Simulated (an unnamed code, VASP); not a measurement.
# Cross-check of MgBr2 between VASP and the unnamed code, part 2 of 2

Aim: how closely do two programs agree when they are given the same cell, functional and k mesh? The structure shown is the end of the unnamed-code relaxation below.

VASP 6.6.1 and the unnamed code.

So far: Set-up; the unnamed code: relaxation, PBE; VASP: single point, PBE.

### Step 3. VASP: single point, PBE (continued)

Level of this step: VASP Kohn-Sham DFT of a periodic cell, PBE, VASP PAW PBE potentials, recommended; plane waves and PAW (Br, Mg) (VASP).

Numbers of over 12 decimals in the logs are rounded to 6 here.

From OUTCAR (step 3):

```text
 ion  position               nearest neighbor table
   1  0.667  0.667  0.268-   3 2.70   3 2.70   3 2.70
   2  0.333  0.333  0.369-   3 2.70   3 2.70   3 2.70
   3  0.000  0.000  0.318-   1 2.70   1 2.70   1 2.70   2 2.70   2 2.70   2 2.70

----------------------------------------------------------------------------------------

  volume of cell :     389.9590

  direct lattice vectors                    reciprocal lattice vectors
     3.884186710  0.000000003  0.000000000     0.257454153 -0.148641224  0.000000000
     1.942093352  3.363804365  0.000000000    -0.000000000  0.297282449  0.000000000
     0.000000000  0.000000000 29.846134028     0.000000000  0.000000000  0.033505177

 Following reciprocal coordinates:
            Coordinates               Weight
  0.000000  0.000000  0.000000      1.000000
  0.142857  0.000000  0.000000      6.000000
  0.285714  0.000000  0.000000      6.000000
  0.428571  0.000000  0.000000      6.000000
  0.285714  0.142857  0.000000      6.000000
  0.428571  0.142857  0.000000     12.000000
 -0.428571  0.142857  0.000000      6.000000
 -0.428571  0.285714  0.000000      6.000000
   k-points           NKPTS =      8   k-points in BZ     NKDIM =      8   number of bands    NBANDS=     15
   number of dos      NEDOS =    301   number of ions     NIONS =      3
   total plane-waves  NPLWV = 201600
   dimension x,y,z NGX =    30 NGY =   30 NGZ =  224
   dimension x,y,z NGXF=    60 NGYF=   60 NGZF=  448
   ions per type =               2   1
   NGX,Y,Z   is equivalent  to a cutoff of  12.84, 12.84, 12.48 a.u.
   NGXF,Y,Z  is equivalent  to a cutoff of  25.68, 25.68, 24.95 a.u.
 SYSTEM =  unknown system
   PREC   = accura    normal or accurate (medium, high low for compatibility)
   ISTART =      0    job   : 0-new  1-cont  2-samecut
   ICHARG =      2    charge: 1-file 2-atom 10-const
[...]
NELM   =     80;   NELMIN=  2; NELMDL= -5     # of ELM steps
   EDIFF  = 0.1E-06   stopping-criterion for ELM
   LREAL  =      F    real-space projection
   EDIFFG = 0.1E-05   stopping-criterion for IOM
   NSW    =      0    number of steps for IOM
   IBRION =     -1    ionic relax: 0-MD 1-quasi-New 2-CG
   NFREE  =      0    steps in history (QN), initial steepest desc. (CG)
   ISIF   =      2    stress and relaxation
   ISYM   =      2    0-nonsym 1-usesym 2-fastsym
   POTIM  = 0.5000    time-step for ionic-motion
   TEBEG  =    0.0;   TEEND  =   0.0 temperature during run
   PSTRESS=    0.0 pullay stress
   NELECT =      16.0000    total number of electrons
   NUPDOWN=      -1.0000    fix difference up-down
   EMIN   =  10.00;   EMAX   =-10.00  energy-range for DOS
   EFERMI =   0.00;   METHOD = LEGACY
   ISMEAR =    -1;   SIGMA  =   0.05  broadening in eV -4-tet -1-fermi 0-gaus
   EFERMI_NEDOS =   21; number of points for ismear=-14 and -15
   IALGO  =     38    algorithm
   IMIX   =      4    mixing-type and parameters
     AMIX     =   0.40;   BMIX     =  1.00
     AMIX_MAG =   1.60;   BMIX_MAG =  1.00
  volume/ion in A,a.u.               =     129.99       877.19
  Fermi-wavevector in a.u.,A,eV,Ry     =   0.564645  1.067024  4.337858  0.318824
  Thomas-Fermi vector in A             =   1.602291
   LORBIT       =      0    0 simple, 1 ext, 2 COOP (PROOUT), +10 PAW based schemes
   GGA     = PE    functional components
   LHFCALC =     F    Hartree Fock is set to
   AEXX    =    0.0000 exact exchange contribution
   IVDW    =     0    specifies the selected vdW correction
   LEPSILON=     F    determine dielectric tensor
   LRPA    =     F    only Hartree local field effects (RPA)
 non-spin polarized calculation
[...]
NGX is ok and might be reduce to    30
   NGX = 15   NGY = 15   NGZ =111

 dipolmoment           0.000000      0.000000     -0.000001 electrons x Angstroem

 number of electron      15.9999997 magnetization

 dipolmoment           0.000000      0.000000      0.000000 electrons x Angstroem

 Free energy of the ion-electron system (eV)
  ---------------------------------------------------
  PAW double counting   =       870.98444529     -807.11027008
  entropy T*S    EENTRO =        -0.00000000
  ext. energy  EPLUGINS =         0.00000000
  ---------------------------------------------------
  free energy    TOTEN  =        -9.31209445 eV

  energy without entropy =       -9.31209445  energy(sigma->0) =       -9.31209445

 E-fermi :  -4.8221

 val. band max:       -5.8955053579   @ k =   0.0000   0.0000   0.0000
 cond. band min:      -1.1402257239   @ k =   0.0000   0.0000   0.0000
 fundamental gap:      4.7552796340
 Fermi energy:        -4.8220759110

 k-point     1 :       0.0000    0.0000    0.0000
  band No.  band energies     occupation
      1     -19.3576      2.00000
      2     -18.8664      2.00000
      3      -8.5914      2.00000
      4      -6.2952      2.00000
      5      -6.2092      2.00000
      6      -6.2092      2.00000
      7      -5.8955      2.00000
      8      -5.8955      2.00000
      9      -1.1402      0.00000
     10       0.1171      0.00000
     11       1.2166      0.00000
     12       1.3398      0.00000
     13       1.6614      0.00000
     14       1.9550      0.00000
     15       2.4818      0.00000

 k-point     2 :       0.1429    0.0000    0.0000
  band No.  band energies     occupation
      1     -19.2732      2.00000
      2     -18.8225      2.00000
      3      -8.5203      2.00000
      4      -6.9195      2.00000
      5      -6.4202      2.00000
      6      -6.3845      2.00000
      7      -6.1621      2.00000
      8      -5.9505      2.00000
      9      -0.4743      0.00000
     10       0.7603      0.00000
     11       1.4239      0.00000
     12       1.4997      0.00000
     13       1.8837      0.00000
     14       2.1862      0.00000
     15       2.4019      0.00000

 k-point     3 :       0.2857    0.0000    0.0000
  band No.  band energies     occupation
      1     -19.0635      2.00000
      2     -18.7299      2.00000
      3      -8.5533      2.00000
      4      -7.9155      2.00000
      5      -7.0580      2.00000
      6      -6.7013      2.00000
      7      -6.2025      2.00000
      8      -6.1127      2.00000
      9       0.0648      0.00000
     10       0.8525      0.00000
     11       1.7725      0.00000
     12       2.2280      0.00000
     13       2.6065      0.00000
     14       2.7242      0.00000
     15       3.0450      0.00000

------------------------ aborting loop because EDIFF is reached ----------------------------------------

 vacuum level on the upper side and lower side of the slab       (xc-potential included)        -0.012        -0.013

  FORCE on cell =-STRESS in cart. coord.  units (eV):
  Direction    XX          YY          ZZ          XY          YZ          ZX
  --------------------------------------------------------------------------------------
  augment   -11.71524   -11.71525   -11.85492     0.00001    -0.00000    -0.00000
  -------------------------------------------------------------------------------------
  Total       -0.0822937     -0.0822937     -0.0541752     -0.0000000      0.0000000      0.0000000
  in kB       -0.3381103     -0.3381103     -0.2225831     -0.0000000      0.0000000      0.0000000
  external PRESSURE =      -0.2996012 kB  Pullay stress =       0.0000000 kB

 VOLUME and BASIS-vectors are now :
 -----------------------------------------------------------------------------
  energy-cutoff  :      520.00
  volume of cell :      389.96
      direct lattice vectors                 reciprocal lattice vectors
     3.884186710  0.000000003  0.000000000     0.257454153 -0.148641224  0.000000000
     1.942093352  3.363804365  0.000000000    -0.000000000  0.297282449  0.000000000
     0.000000000  0.000000000 29.846134028     0.000000000  0.000000000  0.033505177

 POSITION                                       TOTAL-FORCE (eV/Angst)
 -----------------------------------------------------------------------------------
      3.88419      2.24254      7.99745         0.000000      0.000000      0.017106
      1.94209      1.12127     11.01133        -0.000000     -0.000000     -0.017106
      0.00000      0.00000      9.50439        -0.000000      0.000000      0.000000
 -----------------------------------------------------------------------------------
    total drift:                               -0.000000     -0.000000      0.000006

  FREE ENERGIE OF THE ION-ELECTRON SYSTEM (eV)
  ---------------------------------------------------
  free  energy   TOTEN  =        -9.3120944474 eV

  energy  without entropy=       -9.3120944473  energy(sigma->0) =       -9.31209445

 vacuum level on the upper side and lower side of the slab         1.508         1.507

[... 5 further parts left out ...]
```

### Step 4. Side by side

Known differences besides the potentials themselves: the unnamed code cuts the interaction across the vacuum, VASP repeats the sheet with a dipole correction (LDIPOL); the data sets hold 24 valence electrons in the unnamed code (on its default PAW (the set named soft_2) files) and 16 in VASP; the cutoff is 420 eV in the unnamed code and 520 eV in VASP. Total energies have different zeros and are not compared.

Compared:

| quantity | unnamed code | VASP | difference |
| --- | --- | --- | --- |
| gap on the k mesh (eV) | 4.765 | 4.755 | +0.009 |

The largest component of a force difference here is 15 meV/Å. A gap on the mesh is an upper bound, since the band edges may lie between its points. Where the cell holds vacuum, a pressure given here is an average over it and none of the material.

### Step 5. Outcome

| Quantity | Value |
| --- | --- |
| difference in gap on the k mesh (single point, PBE) | 0.0093 eV |
| r.m.s. force difference (single point, PBE) | 7.1 meV/Å |

In words: The r.m.s. force difference is 7.1 meV/Å (single point, PBE), within the 12 meV/Å picked in this series as the mark of a large difference. The data sets hold unlike numbers of valence electrons (24 in the unnamed code and 16 in VASP), so part of the differences may come from the potentials. How closely two codes agree says nothing of how well the functional describes the real material.

What the underlying runs cost (PBE, MgBr2, 3 atoms, k-mesh 7×7×1), on shared hosts:

| program | run | cutoff | hardware | wall time |
| --- | --- | --- | --- | --- |
| VASP | SCF | 520 eV | 1 MPI rank of an x86-64 processor (model not recorded) | not given |
| unnamed code | cell relaxation | 420 eV | 4 threads of Arm Neoverse V2 | 3.3 s |

[Lines on the potential files, build, host, timing and source positions are cut from VASP's logs without a mark.]

[Logs are printed without paths, hosts, clocks, repeated set-up lines and the standing remarks that a program may print on its own settings, such as how far it seeks lower states.]

[Hosts, paths, dates, database ids (printed as entryN), source tags and the programs' standing remarks are cut or masked in the printed files.]

[VASP runs that did not converge can be left out without a line of their own.]
